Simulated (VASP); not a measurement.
# Ba2CuHgO4 (P4/mmm) in VASP: further runs, part 2 of 2

VASP 6.6.1. The steps go on from the part before.

**3. Single point, PBEsol (16.13 Å³/atom)**

This run uses another cell than the first one, of 16.13 Å³/atom.

The input, INCAR:

```
PREC = Accurate ; ENCUT = 600
EDIFF = 1E-6 ; ISMEAR = 0
SIGMA = 0.1 ; LREAL = F
LASPH = T ; NELM = 120
ALGO = Normal ; ISIF = 2
LWAVE = F ; LCHARG = F
GGA = PS ; NBANDS = 44
GGA_COMPAT = F
```

The input, KPOINTS:

```
Automatic mesh
0
Gamma
  10 10 4
```

The input, POSCAR:

```
Ba2CuHgO4
1.0
    3.7645843685      0.0000000000      0.0000000000
    0.0000000000      3.7645843685      0.0000000000
    0.0000000000      0.0000000000      9.1052968339
Ba Cu Hg O
2 1 1 4
Direct
    0.5000000000      0.5000000000      0.7039671564
    0.5000000000      0.5000000000      0.2960328436
    0.0000000000      0.0000000000      0.5000000000
    0.0000000000      0.0000000000      0.0000000000
    0.0000000000      0.0000000000      0.7849770331
    0.0000000000      0.0000000000      0.2150229669
    0.0000000000      0.5000000000      0.5000000000
    0.5000000000      0.0000000000      0.5000000000
```

Potentials or basis: VASP PAW PBE potentials, release 64 (Ba_sv, Cu, Hg, O).

Run with:

```console
$ cat potpaw_PBE.64/Ba_sv/POTCAR potpaw_PBE.64/Cu/POTCAR potpaw_PBE.64/Hg/POTCAR potpaw_PBE.64/O/POTCAR > POTCAR
$ mpirun -np 1 vasp_std > vasp.out
```

OUTCAR:

```text
PREC = Accurate
   ENCUT = 600
   EDIFF = 1E-6
   ISMEAR = 0
   LREAL = F
   LASPH = T
   NELM = 120
   ISIF = 2
   GGA = PS

 ion  position               nearest neighbor table
   1  0.500  0.500  0.704-   7 2.64   8 2.64   8 2.64   7 2.64   5 2.76   5 2.76   5 2.76   5 2.76
                             3 3.25   3 3.25   3 3.25   3 3.25   2 3.71   4 3.79   4 3.79   4 3.79
   2  0.500  0.500  0.296-   7 2.64   8 2.64   8 2.64   7 2.64   6 2.76   6 2.76   6 2.76   6 2.76
                             3 3.25   3 3.25   3 3.25   3 3.25   1 3.71   4 3.79   4 3.79   4 3.79
   3  0.000  0.000  0.500-   7 1.88   8 1.88   7 1.88   8 1.88   1 3.25   2 3.25   1 3.25   1 3.25
                             2 3.25   2 3.25   1 3.25   2 3.25
   4  0.000  0.000  0.000-   5 1.96   6 1.96   1 3.79   2 3.79   1 3.79   2 3.79   1 3.79   2 3.79
[... 1348 lines left out ...]

 VOLUME and BASIS-vectors are now :
 -----------------------------------------------------------------------------
  energy-cutoff  :      600.00
  volume of cell :      129.04
      direct lattice vectors                 reciprocal lattice vectors
     3.764584369  0.000000000  0.000000000     0.265633574  0.000000000  0.000000000
     0.000000000  3.764584369  0.000000000     0.000000000  0.265633574  0.000000000
     0.000000000  0.000000000  9.105296834     0.000000000  0.000000000  0.109826183

 POSITION                                       TOTAL-FORCE (eV/Angst)
 -----------------------------------------------------------------------------------
      1.88229      1.88229      6.40983        -0.000000     -0.000000      0.235301
      1.88229      1.88229      2.69547         0.000000     -0.000000     -0.235301
      0.00000      0.00000      4.55265         0.000000      0.000000      0.000000
      0.00000      0.00000      0.00000         0.000000      0.000000      0.000000
      0.00000      0.00000      7.14745         0.000000      0.000000     -0.357315
      0.00000      0.00000      1.95785         0.000000      0.000000      0.357315
      0.00000      1.88229      4.55265         0.000000      0.000000      0.000000
      1.88229      0.00000      4.55265         0.000000      0.000000      0.000000
 -----------------------------------------------------------------------------------
    total drift:                               -0.000000     -0.000000      0.000000

  FREE ENERGIE OF THE ION-ELECTRON SYSTEM (eV)
  ---------------------------------------------------
  free  energy   TOTEN  =       -42.7698091292 eV

  energy  without entropy=      -42.7618260581  energy(sigma->0) =      -42.76581759
```

stdout:

```text
POSCAR found type information on POSCAR BaCuHgO
 POSCAR found :  4 types and       8 ions
 scaLAPACK will be used
 -----------------------------------------------------------------------------
|                                                                             |
|                                                                             |
|     You enforced a specific xc type in the INCAR file but a different       |
|     I HOPE YOU KNOW WHAT YOU ARE DOING!                                     |
|                                                                             |
 -----------------------------------------------------------------------------

 LDA part: xc-table for (Slater+PW92), standard interpolation
 POSCAR, INCAR and KPOINTS ok, starting setup
 FFT: planning ... GRIDC
 FFT: planning ... GRID_SOFT
 FFT: planning ... GRID
 WAVECAR not read
 entering main loop
```

Run time: 9.5 min. Hardware: 1 thread of AMD EPYC 7R43 (Zen 3), shared host; peak memory 0.5 GiB.

Results:

| Quantity | Value |
| --- | --- |
| Free energy | -42.7698 eV |
| Pressure | 9.9 GPa |
| Largest force | 0.357 eV/Å |
| Band gap on the k mesh | zero (an odd number of electrons rules out a gap without spin polarisation) |

Forces in eV/Å, atoms in the order of the input:
```
Ba   0.000  0.000  0.235
Ba   0.000  0.000 -0.235
Cu   0.000  0.000  0.000
Hg   0.000  0.000  0.000
O    0.000  0.000 -0.357
O    0.000  0.000  0.357
O    0.000  0.000  0.000
O    0.000  0.000  0.000
```

Caveat: the cell stands under pressure; the PAW data sets were made with another functional, which shifts forces and pressure a little; spin-orbit coupling is left out, which moves the levels of the heavy elements; an odd number of electrons without spin polarisation forces a metal; a magnetic or distorted state may lie lower; semilocal functionals often make such compounds metallic where correlation or magnetic order opens a gap, which also shifts bond lengths. With open d or f shells a metallic result of PBEsol can be an artefact of self-interaction; +U or a hybrid may open a gap.

**4. Single point, PBEsol (16.66 Å³/atom)**

This run uses another cell than the first one, of 16.66 Å³/atom.

The input, INCAR:

```
ALGO = Normal ; EDIFF = 1E-6
ENCUT = 600 ; GGA = PS
GGA_COMPAT = False ; ISIF = 2
ISMEAR = 0 ; LASPH = True
LCHARG = False ; LREAL = False
LWAVE = False ; NBANDS = 44
NELM = 120 ; PREC = Accurate
SIGMA = 0.1
```

The input, KPOINTS:

```
k-points
0
Gamma
  10 10 4
```

The input, POSCAR:

```
Ba2CuHgO4
1.0
    3.7930096633      0.0000000000      0.0000000000
    0.0000000000      3.7930096633      0.0000000000
    0.0000000000      0.0000000000      9.2650280955
Ba Cu Hg O
2 1 1 4
Direct
    0.5000000000      0.5000000000      0.7008206709
    0.5000000000      0.5000000000      0.2991793291
    0.0000000000      0.0000000000      0.5000000000
    0.0000000000      0.0000000000      0.0000000000
    0.0000000000      0.0000000000      0.7882902009
    0.0000000000      0.0000000000      0.2117097991
    0.0000000000      0.5000000000      0.5000000000
    0.5000000000      0.0000000000      0.5000000000
```

Run with:

```console
$ cat potpaw_PBE.64/Ba_sv/POTCAR potpaw_PBE.64/Cu/POTCAR potpaw_PBE.64/Hg/POTCAR potpaw_PBE.64/O/POTCAR > POTCAR
$ mpirun -np 1 vasp_std > vasp.out
```

Wall time 10 min (1 thread of AMD EPYC 7R43 (Zen 3), shared host); peak memory 0.51 GiB.

It converged, with:

* Free energy: -42.9708 eV
* Pressure: 7.0 GPa
* Largest force: 0.352 eV/Å
* Band gap on the k mesh: zero (an odd number of electrons rules out a gap without spin polarisation)

Forces in eV/Å, atoms in the order of the input:
```
Ba   0.000  0.000  0.234
Ba   0.000  0.000 -0.234
Cu   0.000  0.000  0.000
Hg   0.000  0.000  0.000
O    0.000  0.000 -0.352
O    0.000  0.000  0.352
O    0.000  0.000  0.000
O    0.000  0.000  0.000
```

Stress tensor (GPa, compression positive):
```
6.53 0.00 0.00
0.00 6.53 0.00
0.00 0.00 8.03
```

Levels at points of the mesh, in eV from the Fermi level:
```tsv
k point	band 30	band 31	band 32	band 33	band 34	band 35	band 36	band 37	band 38	band 39
(0.00, 0.00, 0.00)	-1.97	-1.97	-1.94	-1.53	-1.53	1.03	2.81	3.61	3.92	4.35
(0.50, 0.00, 0.00)	-2.25	-2.22	-0.94	-0.83	-0.47	0.07	2.46	4.72	4.91	5.46
(0.50, 0.50, 0.00)	-0.93	-0.85	-0.70	-0.70	1.74	1.74	2.40	3.23	3.92	4.00
(0.00, 0.00, 0.50)	-2.22	-1.98	-1.94	-1.40	-1.40	1.36	2.81	3.53	3.78	3.91
(0.50, 0.00, 0.50)	-2.40	-1.96	-0.94	-0.85	-0.32	0.02	2.22	4.51	4.51	5.69
(0.50, 0.50, 0.50)	-0.92	-0.85	-0.73	-0.73	1.80	1.80	2.05	2.40	3.92	5.47
```

Caveat: the cell stands under pressure; the PAW data sets were made with another functional, which shifts forces and pressure a little; spin-orbit coupling is left out, which moves the levels of the heavy elements; an odd number of electrons without spin polarisation forces a metal; a magnetic or distorted state may lie lower; semilocal functionals often make such compounds metallic where correlation or magnetic order opens a gap, which also shifts bond lengths. With open d or f shells a metallic result of PBEsol can be an artefact of self-interaction; +U or a hybrid may open a gap.

**5. Overview**

| cell | gap on the mesh (eV) | pressure (GPa) | largest force (eV/Å) |
| --- | --- | --- | --- |
| a = 3.737, b = 3.737, c = 8.938 Å, 8 atoms, atomic positions A | none | 13.3 | 0.36 |
| a = 3.765, b = 3.765, c = 9.105 Å, 8 atoms, atomic positions B | none | 9.9 | 0.36 |
| a = 3.793, b = 3.793, c = 9.265 Å, 8 atoms, atomic positions C | none | 7.0 | 0.35 |

Alike in all rows: task single point; level PBEsol; potentials or basis VASP PAW PBE potentials, release 64 (Ba_sv, Cu, Hg, O); no spin polarisation; k mesh 10 × 10 × 4; cutoff (eV) 600; smearing gaussian 0.1 eV.

Caveats: the cell stands under pressure; the PAW data sets were made with another functional, which shifts forces and pressure a little; spin-orbit coupling is left out, which moves the levels of the heavy elements; an odd number of electrons without spin polarisation forces a metal; a magnetic or distorted state may lie lower; semilocal functionals often make such compounds metallic where correlation or magnetic order opens a gap, which also shifts bond lengths.

Total energies depend on the potentials used, so only differences within one code and one set of settings carry meaning.
